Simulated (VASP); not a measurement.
# SiC: relaxation of the cell

SiC, F-43m (no. 216), 2 atoms in the cell. LDA; PAW potentials Si, C (LDA set).

## Input

INCAR.step1:
```
SYSTEM = SiC
PREC = Accurate
ENCUT = 720
EDIFF = 1E-8
ISMEAR = 0
SIGMA = 0.02
LREAL = .FALSE.
LASPH = .TRUE.
ALGO = Normal
NELM = 120
LWAVE = .FALSE.
LCHARG = .FALSE.
GGA = CA
IBRION = 2
ISIF = 3
NSW = 60
EDIFFG = -0.005
KPAR = 2
```

INCAR.step2, as INCAR.step1 but for:
```
- IBRION = 2
- EDIFFG = -0.005
+ IBRION = 1
+ EDIFFG = -0.001
```

KPOINTS:
```
k-points
0
Gamma
  12 12 12
```

POSCAR.step1:
```
SiC
1.0
    0.0000000000      2.1790000000      2.1790000000
    2.1790000000      0.0000000000      2.1790000000
    2.1790000000      2.1790000000      0.0000000000
Si C
1 1
Direct
    0.0000000000      0.0000000000      0.0000000000
    0.7500000000      0.7500000000      0.7500000000
```

Commands (each step's output is kept before the next begins):
```
cat potpaw_LDA.64/Si/POTCAR potpaw_LDA.64/C/POTCAR > POTCAR
cp INCAR.step1 INCAR
cp POSCAR.step1 POSCAR
mpirun -np 2 vasp_std > vasp.out
cp CONTCAR POSCAR
cp INCAR.step2 INCAR
mpirun -np 2 vasp_std > vasp.out
```

## Result

- Volume (A^3): 20.300
- Pressure left (GPa): 0.00
- Ionic steps: 6
- SCF steps in all: 50

Ionic steps (each pass sets up its plane waves anew for its first cell):

| Pass | Step | Energy (eV) | Volume (A^3/atom) | Pressure (GPa) | SCF steps |
|---|---|---|---|---|---|
| 1 | 1 | -16.64428 | 10.3460 | -4.22 | 13 |
| 1 | 2 | -16.64324 | 9.9432 | 4.93 | 8 |
| 1 | 3 | -16.64951 | 10.1512 | -0.02 | 8 |
| 2 | 4 | -16.64911 | 10.1512 | -0.02 | 13 |
| 2 | 5 | -16.64911 | 10.1491 | 0.02 | 4 |
| 2 | 6 | -16.64911 | 10.1502 | -0.00 | 4 |

The volume after each pass is 10.1512, 10.1502 A^3/atom.

VASP 6.6.1 took 25 s on 2 cores (Intel Xeon Platinum 8488C (Sapphire Rapids)), a shared host.
